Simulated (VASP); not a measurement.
# V2O5 (Pmmn) in VASP: electric field gradients with PBEsol

Aim: the electric field gradients of V2O5 with PBEsol.

Program: VASP 6.6.1. These are calculated values, not measurements. Logs are shortened: lines on timing, memory, paths and dates and some standing lists are left out, and cuts for length are marked.

**1. The cell of the first run**

Symmetry: Pmmn, No. 59, orthorhombic system. The conventional cell has a = 3.564 Å, b = 11.512 Å, c = 4.368 Å, α = 90.00°, β = 90.00°, γ = 90.00°. Within 2.1 Å of V (site symmetry m) lie 5 O at 1.58 to 2.02 Å. O (site symmetry mm2) has 2 V at 1.78 Å within 2.4 Å. Within 2.5 Å of O (site symmetry m) lie 3 V at 1.88 to 2.02 Å and 2 O at 2.39 Å. O (site symmetry m) has 1 V at 1.58 Å within 2.1 Å.

**2. Electric field gradients, PBEsol**

The input, INCAR:

```
ALGO = Normal ; EDIFF = 1E-8
ENCUT = 520 ; GGA = PS
ISIF = 2 ; ISMEAR = -1
LASPH = True ; LCHARG = False
LEFG = True ; LREAL = False
LWAVE = False ; NBANDS = 69
NELM = 100 ; PREC = Accurate
SIGMA = 0.02
```

The input, KPOINTS:

```
k-points
0
Gamma
  5 2 4
```

The input, POSCAR:

```
V2O5
1.0
    3.5640000000      0.0000000000      0.0000000000
    0.0000000000     11.5120000000      0.0000000000
    0.0000000000      0.0000000000      4.3680000000
V O
4 10
Direct
    0.5000000000      0.6488200000      0.8917000000
    0.5000000000      0.3511800000      0.8917000000
    0.0000000000      0.1488200000      0.1083000000
    0.0000000000      0.8511800000      0.1083000000
    0.5000000000      0.5000000000      0.0010000000
    0.0000000000      0.0000000000      0.9990000000
    0.5000000000      0.8189000000      0.0030000000
    0.5000000000      0.1811000000      0.0030000000
    0.0000000000      0.3189000000      0.9970000000
    0.0000000000      0.6811000000      0.9970000000
    0.5000000000      0.6457000000      0.5310000000
    0.5000000000      0.3543000000      0.5310000000
    0.0000000000      0.1457000000      0.4690000000
    0.0000000000      0.8543000000      0.4690000000
```

Potentials or basis: VASP PAW PBE potentials, release 64 (V_sv, O).

Run with:

```bash
> cat potpaw_PBE.64/V_sv/POTCAR potpaw_PBE.64/O/POTCAR > POTCAR
> mpirun -np 1 vasp_std > vasp.out
```

OUTCAR:

```text
EDIFF = 1E-8
   ENCUT = 520
   GGA = PS
   ISIF = 2
   ISMEAR = -1
   LASPH = True
   LREAL = False
   NELM = 100
   PREC = Accurate

 ion  position               nearest neighbor table
   1  0.500  0.649  0.892-  11 1.58   5 1.78  10 1.88  10 1.88   7 2.02
   2  0.500  0.351  0.892-  12 1.58   5 1.78   9 1.88   9 1.88   8 2.02
   3  0.000  0.149  0.108-  13 1.58   6 1.78   8 1.88   8 1.88   9 2.02
   4  0.000  0.851  0.108-  14 1.58   6 1.78   7 1.88   7 1.88  10 2.02
   5  0.500  0.500  0.001-   1 1.78   2 1.78
   6  0.000  0.000  0.999-   3 1.78   4 1.78
   7  0.500  0.819  0.003-   4 1.88   4 1.88   1 2.02
   8  0.500  0.181  0.003-   3 1.88   3 1.88   2 2.02
   9  0.000  0.319  0.997-   2 1.88   2 1.88   3 2.02
  10  0.000  0.681  0.997-   1 1.88   1 1.88   4 2.02
  11  0.500  0.646  0.531-   1 1.58
  12  0.500  0.354  0.531-   2 1.58
  13  0.000  0.146  0.469-   3 1.58
  14  0.000  0.854  0.469-   4 1.58

  LATTYP: Found a simple orthorhombic cell.
 ALAT       =     3.5640000000
 B/A-ratio  =     1.2255892256
 C/A-ratio  =     3.2300785634

  Lattice vectors:

 A1 = (  -3.5640000000,   0.0000000000,   0.0000000000)
 A2 = (   0.0000000000,   0.0000000000,   4.3680000000)
 A3 = (   0.0000000000,  11.5120000000,   0.0000000000)

Analysis of symmetry for initial positions (statically):
=====================================================================
 Subroutine PRICEL returns:
 Original cell was already a primitive cell.

 Routine SETGRP: Setting up the symmetry group for a
 simple orthorhombic supercell.

 Subroutine GETGRP returns: Found  8 space group operations
 (whereof  4 operations were pure point group operations)
 out of a pool of  8 trial point group operations.

The static configuration has the point symmetry C_2v.
 The point group associated with its full space group is D_2h.

Analysis of symmetry for dynamics (positions and initial velocities):
=====================================================================
 Subroutine PRICEL returns:
 Original cell was already a primitive cell.

 Routine SETGRP: Setting up the symmetry group for a
 simple orthorhombic supercell.
[... 1474 lines left out ...]
     0.000000000  0.000000000  4.368000000     0.000000000  0.000000000  0.228937729

 POSITION                                       TOTAL-FORCE (eV/Angst)
 -----------------------------------------------------------------------------------
      1.78200      7.46922      3.89495         0.000000     -0.045976      0.626733
      1.78200      4.04278      3.89495         0.000000      0.045976      0.626733
      0.00000      1.71322      0.47305         0.000000     -0.045976     -0.626733
      0.00000      9.79878      0.47305         0.000000      0.045976     -0.626733
      1.78200      5.75600      0.00437         0.000000      0.000000     -0.076052
      0.00000      0.00000      4.36363         0.000000      0.000000      0.076052
      1.78200      9.42718      0.01310        -0.000000     -0.031912      0.049400
      1.78200      2.08482      0.01310        -0.000000      0.031912      0.049400
      0.00000      3.67118      4.35490         0.000000     -0.031912     -0.049400
      0.00000      7.84082      4.35490         0.000000      0.031912     -0.049400
      1.78200      7.43330      2.31941        -0.000000     -0.005688     -0.602693
      1.78200      4.07870      2.31941        -0.000000      0.005688     -0.602693
      0.00000      1.67730      2.04859         0.000000     -0.005688      0.602693
      0.00000      9.83470      2.04859         0.000000      0.005688      0.602693
 -----------------------------------------------------------------------------------
    total drift:                                0.000000      0.000000      0.000000

  FREE ENERGIE OF THE ION-ELECTRON SYSTEM (eV)
  ---------------------------------------------------
  free  energy   TOTEN  =      -122.6970890922 eV

  energy  without entropy=     -122.6970890922  energy(sigma->0) =     -122.69708909

 Electric field gradients (V/A^2)
---------------------------------------------------------------------
 ion       V_xx      V_yy      V_zz      V_xy      V_xz      V_yz
---------------------------------------------------------------------
   1       5.879     2.807    -8.685    -0.000    -0.000     6.390
   2       5.879     2.807    -8.685    -0.000     0.000    -6.390
   3       5.879     2.807    -8.685    -0.000    -0.000    -6.390
   4       5.879     2.807    -8.685    -0.000     0.000     6.390
   5      34.904    24.407   -59.311     0.000    -0.000     0.000
   6      34.904    24.407   -59.311     0.000    -0.000     0.000
   7      40.312     8.244   -48.556    -0.000     0.000     5.686
   8      40.312     8.244   -48.556    -0.000     0.000    -5.686
   9      40.312     8.244   -48.556    -0.000     0.000    -5.686
  10      40.312     8.244   -48.556     0.000    -0.000     5.686
  11      12.957     3.178   -16.134    -0.000    -0.000    -3.832
  12      12.957     3.178   -16.134     0.000     0.000     3.832
  13      12.957     3.178   -16.134     0.000     0.000     3.832
  14      12.957     3.178   -16.134    -0.000     0.000    -3.832
---------------------------------------------------------------------

 Electric field gradients after diagonalization (V/A^2)
 (convention: |V_zz| > |V_xx| > |V_yy|)
----------------------------------------------------------------------
 ion       V_xx      V_yy      V_zz     asymmetry (V_yy - V_xx)/ V_zz
----------------------------------------------------------------------
   1       5.879     5.655   -11.533       0.019
   2       5.879     5.655   -11.533       0.019
   3       5.879     5.655   -11.533       0.019
   4       5.879     5.655   -11.533       0.019
   5      34.904    24.407   -59.311       0.177
   6      34.904    24.407   -59.311       0.177
   7      40.312     8.808   -49.120       0.641
   8      40.312     8.808   -49.120       0.641
   9      40.312     8.808   -49.120       0.641
  10      40.312     8.808   -49.120       0.641
  11      12.957     3.910   -16.867       0.536
  12      12.957     3.910   -16.867       0.536
  13      12.957     3.910   -16.867       0.536
  14      12.957     3.910   -16.867       0.536
----------------------------------------------------------------------

           NMR quadrupolar parameters

 Cq : quadrupolar parameter    Cq=e*Q*V_zz/h
 eta: asymmetry parameters     (V_yy - V_xx)/ V_zz
 Q  : nuclear electric quadrupole moment in mb (millibarn)
----------------------------------------------------------------------
 ion       Cq(MHz)       eta       Q (mb)
----------------------------------------------------------------------
   1      -0.028       0.019       1.000
   2      -0.028       0.019       1.000
   3      -0.028       0.019       1.000
   4      -0.028       0.019       1.000
   5      -0.143       0.177       1.000
   6      -0.143       0.177       1.000
   7      -0.119       0.641       1.000
   8      -0.119       0.641       1.000
   9      -0.119       0.641       1.000
  10      -0.119       0.641       1.000
  11      -0.041       0.536       1.000
  12      -0.041       0.536       1.000
  13      -0.041       0.536       1.000
  14      -0.041       0.536       1.000
----------------------------------------------------------------------
```

stdout:

```text
POSCAR found type information on POSCAR V O
 POSCAR found :  2 types and      14 ions
 scaLAPACK will be used
 -----------------------------------------------------------------------------
|                                                                             |
|                                                                             |
|     You enforced a specific xc type in the INCAR file but a different       |
|     I HOPE YOU KNOW WHAT YOU ARE DOING!                                     |
|                                                                             |
 -----------------------------------------------------------------------------

 LDA part: xc-table for (Slater+PW92), standard interpolation
 POSCAR, INCAR and KPOINTS ok, starting setup
 FFT: planning ... GRIDC
 FFT: planning ... GRID_SOFT
 FFT: planning ... GRID
 WAVECAR not read
 entering main loop
ion   1

ion   2

ion   3

ion   4

ion   5

ion   6

ion   7

ion   8

ion   9

ion  10

ion  11

ion  12

ion  13

ion  14
```

Wall time 8.3 min (1 thread of Intel Xeon Platinum 8259CL at 2.50GHz (Skylake/Cascade Lake), shared host); peak memory 0.35 GiB.

What came out:

```yaml
Free_energy: -122.6971 eV
Pressure: 0.3 GPa
Largest_force: 0.628 eV/Å
Band_gap_on_the_k_mesh: 1.78 eV (least direct gap 2.03 eV)
Largest_electric_field_gradient_by_atom: V -11.5; O -59.3, -49.1, -16.9 (each value once) V/Å²
```

Forces on the atoms (eV/Å):
```
V    0.000 -0.046  0.627
V    0.000  0.046  0.627
V    0.000 -0.046 -0.627
V    0.000  0.046 -0.627
O    0.000  0.000 -0.076
O    0.000  0.000  0.076
O    0.000 -0.032  0.049
O    0.000  0.032  0.049
O    0.000 -0.032 -0.049
O    0.000  0.032 -0.049
O    0.000 -0.006 -0.603
O    0.000  0.006 -0.603
O    0.000 -0.006  0.603
O    0.000  0.006  0.603
```

Stress tensor (GPa, compression positive):
```
-1.53  0.00  0.00
 0.00 -0.73  0.00
 0.00  0.00  3.02
```

Electric field gradients, principal values (V/Å²):
| atom | least | middle | greatest (by size) |
| --- | --- | --- | --- |
| 1 V | 5.655 | 5.879 | -11.533 |
| 2 V | 5.655 | 5.879 | -11.533 |
| 3 V | 5.655 | 5.879 | -11.533 |
| 4 V | 5.655 | 5.879 | -11.533 |
| 5 O | 24.407 | 34.904 | -59.311 |
| 6 O | 24.407 | 34.904 | -59.311 |
| 7 O | 8.808 | 40.312 | -49.120 |
| 8 O | 8.808 | 40.312 | -49.120 |
| 9 O | 8.808 | 40.312 | -49.120 |
| 10 O | 8.808 | 40.312 | -49.120 |
| 11 O | 3.910 | 12.957 | -16.867 |
| 12 O | 3.910 | 12.957 | -16.867 |
| 13 O | 3.910 | 12.957 | -16.867 |
| 14 O | 3.910 | 12.957 | -16.867 |

Caveat: without QUAD_EFG the Cq values of the log hold for a quadrupole moment of 1 mb, not for the nuclei; the PAW data sets were made with another functional, which shifts forces and pressure a little. PBEsol gaps usually lie below the measured ones, often by a third to a half.
